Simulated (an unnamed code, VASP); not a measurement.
**HfN: VASP beside the unnamed code**

One calculation is typed for both programs; each brings its own data sets. How far apart do they land? The cell is taken from a series of runs on this material, whose earlier steps may have relaxed, scaled, displaced or heated it; both programs get it as it stands.

Main program and level: unnamed code; plane waves, with VASP 6.6.1 beside it; LDA.

## 1. The starting structure

The structure is tetragonal, space group I4/mmm (No. 139). The conventional cell has a = 3.164 Å, b = 3.164 Å, c = 4.423 Å, α = 90.00°, β = 90.00°, γ = 90.00°. Nearest to N lie 6 Hf at 2.21 to 2.24 Å. Hf has 6 N at 2.21 to 2.24 Å nearest. Farther neighbours and most contacts between anions are not listed.

## 2. VASP: zone-centre phonons, LDA

Second derivatives magnify differences that forces hide, and they need a tight electronic threshold.

Lines of VASP's logs that name or quote its potential files are left out.

INCAR reads:

```
SYSTEM = HfN
PREC = Accurate
ENCUT = 600
EDIFF = 1E-08
NELM = 120
ISMEAR = 1
SIGMA = 0.2
LREAL = .FALSE.
ALGO = Normal
GGA = PW92
NBANDS = 13
LASPH = .TRUE.
LORBIT = 11
LWAVE = .FALSE.
LCHARG = .FALSE.
ISIF = 2
IBRION = 8
GGA_COMPAT = .FALSE.
KPAR = 2
```

POSCAR reads:

```
HfN
1.0
    0.0000000000      2.2373351055      2.2117285665
    2.2373351055      0.0000000000      2.2117285665
    2.2373351055      2.2373351055      0.0000000000
N Hf
1 1
Direct
    0.5000000000      0.5000000000      0.5000000000
    0.0000000000      0.0000000000      0.0000000000
```

KPOINTS reads:

```
Automatic mesh
0
Gamma
16 16 16
0 0 0
```

Potentials, in the order of the species: N and Hf_pv (LDA family, release 64).

Started as:

```
> mpirun -np 2 vasp_std
```

Numbers of over 12 decimals in the logs are rounded to 6 here.

Output:

```text
[banner, memory and clock lines left out]
running    2 mpi-ranks, on    1 nodes
 distrk:  each k-point on    1 cores,    2 groups
 distr:  one band on    1 cores,    1 groups

 POSCAR found type information on POSCAR N Hf
 POSCAR found :  2 types and       2 ions
|                                                                             |
|               ----> ADVICE to this user running VASP <----                  |
|                                                                             |
|     You enforced a specific xc type in the INCAR file but a different       |
|     [... a line on the potential file left out ...]
|     I HOPE YOU KNOW WHAT YOU ARE DOING!                                     |
|                                                                             |

 LDA part: xc-table for (Slater(with rela. corr.)+PW92), standard interpolation
 POSCAR, INCAR and KPOINTS ok, starting setup
 FFT: planning ... GRIDC
 FFT: planning ... GRID_SOFT
 FFT: planning ... GRID
 WAVECAR not read
 entering main loop
       N       E                     dE             d eps       ncg     rms          rms(c)
DAV:   1     0.406396021004E+02    0.40640E+02   -0.86716E+03  9090   0.122E+03
DAV:   2    -0.247549096827E+02   -0.65395E+02   -0.61284E+02 11770   0.253E+02
DAV:   3    -0.268585979223E+02   -0.21037E+01   -0.20890E+01 11036   0.358E+01
DAV:   4    -0.268680344530E+02   -0.94365E-02   -0.94172E-02 10071   0.277E+00
DAV:   5    -0.268681053341E+02   -0.70881E-04   -0.70876E-04 10806   0.199E-01    0.544E+01
DAV:   6    -0.240068684943E+02    0.28612E+01   -0.95080E+00  9854   0.239E+01    0.458E+01
DAV:   7    -0.239063603264E+02    0.10051E+00   -0.47469E-01 10179   0.567E+00    0.278E+01
DAV:   8    -0.238775685054E+02    0.28792E-01   -0.10021E-01 10834   0.279E+00    0.532E+00
DAV:   9    -0.238726923853E+02    0.48761E-02   -0.17986E-02 10359   0.104E+00    0.192E+00
DAV:  10    -0.238724242435E+02    0.26814E-03   -0.14777E-03 10854   0.353E-01    0.296E-01
DAV:  11    -0.238723910379E+02    0.33206E-04   -0.11053E-04 10392   0.103E-01    0.170E-02
DAV:  12    -0.238723912546E+02   -0.21666E-06   -0.67639E-06 11299   0.238E-02    0.287E-03
DAV:  13    -0.238723912293E+02    0.25325E-07   -0.82872E-08 10511   0.283E-03    0.570E-03
DAV:  14    -0.238723912273E+02    0.19693E-08   -0.10425E-08  6754   0.944E-04
   1 F= -.23872391E+02 E0= -.23872328E+02  d E =-.189663E-03
 Linear response reoptimize wavefunctions to high precision
DAV:   1    -0.238723912270E+02    0.31673E-09   -0.11192E-09  7601   0.328E-04
DAV:   2    -0.238723912270E+02   -0.22965E-10   -0.14512E-10  4862   0.105E-04
 Linear response DOF=           4
 Linear response progress:
  Degree of freedom:   1/  4
       N       E                     dE             d eps       ncg     rms          rms(c)
RMM:   1    -0.229434312356E+00   -0.22943E+00    0.16656E-01 34949   0.298E+00
RMM:   2    -0.227699760965E+00    0.17346E-02   -0.37265E-03 25441   0.453E-01    0.630E-01
RMM:   3    -0.228595133867E+00   -0.89537E-03   -0.56328E-04 22684   0.148E-01    0.346E-01
RMM:   4    -0.230086090199E+00   -0.14910E-02   -0.46081E-04 22743   0.133E-01    0.475E-02
RMM:   5    -0.230048447434E+00    0.37643E-04   -0.12485E-05 27367   0.265E-02    0.179E-02
RMM:   6    -0.230017024922E+00    0.31423E-04   -0.55352E-07 27496   0.513E-03    0.118E-02
RMM:   7    -0.230008607218E+00    0.84177E-05   -0.51795E-08 27905   0.191E-03    0.542E-03
RMM:   8    -0.230009552793E+00   -0.94558E-06    0.64751E-09 30140   0.366E-04    0.899E-04
RMM:   9    -0.230010757968E+00   -0.12052E-05    0.45936E-09 29083   0.108E-04    0.131E-04
RMM:  10    -0.230010738125E+00    0.19843E-07    0.14322E-08 31674   0.212E-05    0.683E-05
RMM:  11    -0.230010702451E+00    0.35674E-07   -0.43709E-09 29499   0.696E-06    0.260E-05
RMM:  12    -0.230010715435E+00   -0.12985E-07   -0.48243E-09 26220   0.334E-06    0.696E-06
RMM:  13    -0.230010714979E+00    0.45689E-09   -0.13040E-09 17057   0.220E-06    0.220E-06
 first order change of Fermi-energy  -0.11765E-03
 force on displaced ion       1 direction 1 : -12.543   0.000   0.000
 Linear response progress:
  Degree of freedom:   2/  4
       N       E                     dE             d eps       ncg     rms          rms(c)
RMM:   1    -0.230676465903E+00   -0.23068E+00    0.16645E-01 19294   0.300E+00
RMM:   2    -0.228500112407E+00    0.21764E-02   -0.39651E-03 14282   0.462E-01    0.707E-01
RMM:   3    -0.229405278129E+00   -0.90517E-03   -0.59155E-04 12735   0.151E-01    0.388E-01
RMM:   4    -0.230935222115E+00   -0.15299E-02   -0.47210E-04 12659   0.135E-01    0.507E-02
RMM:   5    -0.230901088618E+00    0.34133E-04   -0.13072E-05 15254   0.270E-02    0.193E-02
RMM:   6    -0.230864094765E+00    0.36994E-04   -0.70222E-07 15185   0.579E-03    0.122E-02
RMM:   7    -0.230855400935E+00    0.86938E-05   -0.86892E-08 15444   0.207E-03    0.564E-03
RMM:   8    -0.230854929107E+00    0.47183E-06   -0.22338E-09 16587   0.378E-04    0.163E-03
RMM:   9    -0.230856400216E+00   -0.14711E-05    0.56706E-09 16216   0.131E-04    0.283E-05
RMM:  10    -0.230856502899E+00   -0.10268E-06    0.24215E-09 17173   0.242E-05    0.119E-04
RMM:  11    -0.230856451482E+00    0.51417E-07   -0.21078E-09 16413   0.880E-06    0.959E-06
RMM:  12    -0.230856466063E+00   -0.14581E-07   -0.13128E-08 14724   0.355E-06    0.386E-06
RMM:  13    -0.230856465065E+00    0.99796E-09   -0.35541E-09  9581   0.212E-06    0.927E-07
 first order change of Fermi-energy  -0.29742E-03
 force on displaced ion       1 direction 3 :   0.000   0.000 -14.312
 Linear response progress:
  Degree of freedom:   3/  4
       N       E                     dE             d eps       ncg     rms          rms(c)
RMM:   1    -0.206801572520E+00   -0.20680E+00    0.34548E+00 18691   0.113E+01
RMM:   2    -0.203012344750E+00    0.37892E-02   -0.26008E-02 24638   0.117E+00    0.628E-01
RMM:   3    -0.202537744037E+00    0.47460E-03   -0.65191E-04 29786   0.128E-01    0.330E-01
RMM:   4    -0.202083433767E+00    0.45431E-03   -0.67920E-05 32565   0.521E-02    0.146E-01
RMM:   5    -0.201829579051E+00    0.25385E-03   -0.13611E-05 34212   0.229E-02    0.152E-02
RMM:   6    -0.201843323596E+00   -0.13745E-04   -0.90900E-06 32226   0.954E-03    0.107E-02
RMM:   7    -0.201843972266E+00   -0.64867E-06    0.49728E-06 35085   0.205E-03    0.846E-03
RMM:   8    -0.201843585135E+00    0.38713E-06   -0.22729E-06 35713   0.621E-04    0.176E-03
RMM:   9    -0.201843479758E+00    0.10538E-06   -0.25078E-06 36735   0.229E-04    0.348E-04
RMM:  10    -0.201843573699E+00   -0.93940E-07   -0.17202E-06 36788   0.787E-05    0.816E-05
RMM:  11    -0.201843604613E+00   -0.30914E-07   -0.85856E-07 35698   0.340E-05    0.188E-05
RMM:  12    -0.201843607174E+00   -0.25616E-08   -0.44238E-07 34013   0.176E-05    0.174E-05
RMM:  13    -0.201843611219E+00   -0.40448E-08   -0.24144E-07 26312   0.950E-06    0.110E-05
RMM:  14    -0.201843612745E+00   -0.15254E-08   -0.13833E-07 23891   0.614E-06    0.794E-06
RMM:  15    -0.201843614211E+00   -0.14668E-08   -0.79725E-08 23103   0.444E-06    0.134E-06
 first order change of Fermi-energy   0.15232E-03
 force on displaced ion       2 direction 1 : -12.542   0.000   0.000
 Linear response progress:
  Degree of freedom:   4/  4
       N       E                     dE             d eps       ncg     rms          rms(c)
RMM:   1    -0.206008733433E+00   -0.20601E+00    0.35231E+00 10595   0.113E+01
RMM:   2    -0.201998805436E+00    0.40099E-02   -0.26082E-02 13869   0.118E+00    0.694E-01
RMM:   3    -0.201458803287E+00    0.54000E-03   -0.66444E-04 16500   0.133E-01    0.372E-01
RMM:   4    -0.200949916555E+00    0.50889E-03   -0.81216E-05 18050   0.589E-02    0.154E-01
RMM:   5    -0.200700866659E+00    0.24905E-03   -0.14279E-05 19188   0.237E-02    0.181E-02
RMM:   6    -0.200716827699E+00   -0.15961E-04   -0.39343E-06 17765   0.107E-02    0.130E-02
RMM:   7    -0.200717640814E+00   -0.81312E-06    0.80145E-07 19333   0.225E-03    0.100E-02
RMM:   8    -0.200717412698E+00    0.22812E-06   -0.53571E-06 19958   0.678E-04    0.292E-03
RMM:   9    -0.200717299230E+00    0.11347E-06   -0.47395E-06 20145   0.278E-04    0.432E-04
RMM:  10    -0.200717416352E+00   -0.11712E-06   -0.29598E-06 20283   0.923E-05    0.148E-04
RMM:  11    -0.200717469103E+00   -0.52752E-07   -0.14669E-06 20121   0.384E-05    0.262E-05
RMM:  12    -0.200717476659E+00   -0.75557E-08   -0.75439E-07 19129   0.194E-05    0.219E-05
RMM:  13    -0.200717484723E+00   -0.80635E-08   -0.38723E-07 14723   0.104E-05    0.997E-06
RMM:  14    -0.200717486086E+00   -0.13635E-08   -0.20881E-07 13430   0.670E-06    0.969E-06
RMM:  15    -0.200717488305E+00   -0.22187E-08   -0.11492E-07 12912   0.479E-06    0.199E-06
RMM:  16    -0.200717488210E+00    0.94844E-10   -0.61423E-08 11251   0.363E-06    0.147E-06
 first order change of Fermi-energy   0.39721E-03
 force on displaced ion       2 direction 3 :   0.000   0.000 -14.310
 Linear response finished
```

Parts of OUTCAR (step 2):

```text
ion  position               nearest neighbor table
   1  0.500  0.500  0.500-   2 2.21   2 2.21   2 2.24   2 2.24   2 2.24   2 2.24
   2  0.000  0.000  0.000-   1 2.21   1 2.21   1 2.24   1 2.24   1 2.24   1 2.24

  LATTYP: Found a body centered tetragonal cell.
 ALAT       =     3.1640696498
 C/A-ratio  =     1.3980277373

 Subroutine GETGRP returns: Found 16 space group operations
 (whereof 16 operations were pure point group operations)

The static configuration has the point symmetry D_4h.

 Found    349 irreducible k-points:

   k-points           NKPTS =    349   k-points in BZ     NKDIM =    349   number of bands    NBANDS=     13

   dimension x,y,z NGX =    28 NGY =   28 NGZ =   28
   dimension x,y,z NGXF=    56 NGYF=   56 NGZF=   56

   ENCUT  =  600.0 eV  44.10 Ry    6.64 a.u.   6.28  6.28  6.32*2*pi/ulx,y,z

   NELECT =      15.0000    total number of electrons

 k-points in reciprocal lattice and weights: Automatic mesh
   0.00000000  0.00000000  0.00000000       0.000
   0.06250000 -0.00000000  0.00000000       0.002
   0.12500000 -0.00000000  0.00000000       0.002
   0.18750000 -0.00000000  0.00000000       0.002
   0.25000000 -0.00000000  0.00000000       0.002
   0.31250000 -0.00000000  0.00000000       0.002
   0.37500000 -0.00000000  0.00000000       0.002
   0.43750000 -0.00000000  0.00000000       0.002
   0.50000000 -0.00000000  0.00000000       0.001
[...]
-0.31250000  0.18750000  0.50000000       0.001
  -0.25000000  0.25000000  0.50000000       0.000

 average (electrostatic) potential at core
       1 -60.9730       2 -34.4564

  Total       -0.2255414     -0.2255414      0.7212033      0.0000000      0.0000000      0.0000000
  in kB      -16.3197271    -16.3197271     52.1848421      0.0000000      0.0000000      0.0000000
  external PRESSURE =       6.5151293 kB  Pullay stress =       0.0000000 kB

  energy-cutoff  :      600.00
  volume of cell :       22.14
      direct lattice vectors                 reciprocal lattice vectors
     0.000000000  2.237335106  2.211728567    -0.223480157  0.223480157  0.226067524
     2.237335106  0.000000000  2.211728567     0.223480157 -0.223480157  0.226067524
     2.237335106  2.237335106  0.000000000     0.223480157  0.223480157 -0.226067524

 POSITION                                       TOTAL-FORCE (eV/Angst)
 -----------------------------------------------------------------------------------
      2.23734      2.23734      2.21173         0.000000      0.000000     -0.000000
      0.00000      0.00000      0.00000        -0.000000     -0.000000      0.000000
 -----------------------------------------------------------------------------------
    total drift:                                0.000000      0.000000      0.000000

 Eigenvectors and eigenvalues of the dynamical matrix
 ----------------------------------------------------

   1 f  =   16.414270 THz   103.133899 2PiTHz  547.521104 cm-1    67.883935 meV
             X         Y         Z           dx          dy          dz
      2.237335  2.237335  2.211729     0.000000    0.000000    0.962952
      0.000000  0.000000  0.000000     0.000000    0.000000   -0.269674

   2 f  =   15.366166 THz    96.548469 2PiTHz  512.560130 cm-1    63.549328 meV
             X         Y         Z           dx          dy          dz
      2.237335  2.237335  2.211729     0.962947    0.000000    0.000000
      0.000000  0.000000  0.000000    -0.269691    0.000000    0.000000

   3 f  =   15.366166 THz    96.548469 2PiTHz  512.560130 cm-1    63.549328 meV
             X         Y         Z           dx          dy          dz
      2.237335  2.237335  2.211729     0.000000    0.962947    0.000000
      0.000000  0.000000  0.000000     0.000000   -0.269691    0.000000

   4 f/i=    0.000084 THz     0.000529 2PiTHz    0.002808 cm-1     0.000348 meV
             X         Y         Z           dx          dy          dz
      2.237335  2.237335  2.211729     0.000000   -0.269691    0.000000
      0.000000  0.000000  0.000000     0.000000   -0.962947    0.000000

   5 f/i=    0.000084 THz     0.000529 2PiTHz    0.002808 cm-1     0.000348 meV
             X         Y         Z           dx          dy          dz
      2.237335  2.237335  2.211729    -0.269691    0.000000    0.000000
      0.000000  0.000000  0.000000    -0.962947    0.000000    0.000000

   6 f/i=    0.000373 THz     0.002344 2PiTHz    0.012446 cm-1     0.001543 meV
             X         Y         Z           dx          dy          dz
      2.237335  2.237335  2.211729     0.000000    0.000000   -0.269674
      0.000000  0.000000  0.000000     0.000000    0.000000   -0.962952

 ELASTIC MODULI CONTR FROM IONIC RELAXATION (kBar)
 Direction    XX          YY          ZZ          XY          YZ          ZX
 --------------------------------------------------------------------------------
 XX           0.0000      0.0000      0.0000      0.0000      0.0000      0.0000
 YY           0.0000      0.0000      0.0000      0.0000      0.0000      0.0000
 ZZ           0.0000      0.0000      0.0000      0.0000      0.0000      0.0000
 XY           0.0000      0.0000      0.0000      0.0000      0.0000      0.0000
 YZ           0.0000      0.0000      0.0000      0.0000      0.0000      0.0000
 ZX           0.0000      0.0000      0.0000      0.0000      0.0000      0.0000
 --------------------------------------------------------------------------------
```

This run has no spin polarisation. Its electron count is odd, so without a moment it is a metal by construction. Energies printed during the response cycles are not total energies of the cell. Harder data sets than Hf_pv exist (the GW ones), and pressures, volumes and forces can shift noticeably with them.

(Part 1 of 2 ends here.)

[Lines on the potential files, build, host, timing and source positions are cut from VASP's logs without a mark.]

[Logs are printed without paths, hosts, clocks, repeated set-up lines and the standing remarks that a program may print on its own settings, such as how far it seeks lower states.]

[Hosts, paths, dates, database ids (printed as entryN), source tags and the programs' standing remarks are cut or masked in the printed files.]

[VASP runs that did not converge can be left out without a line of their own.]
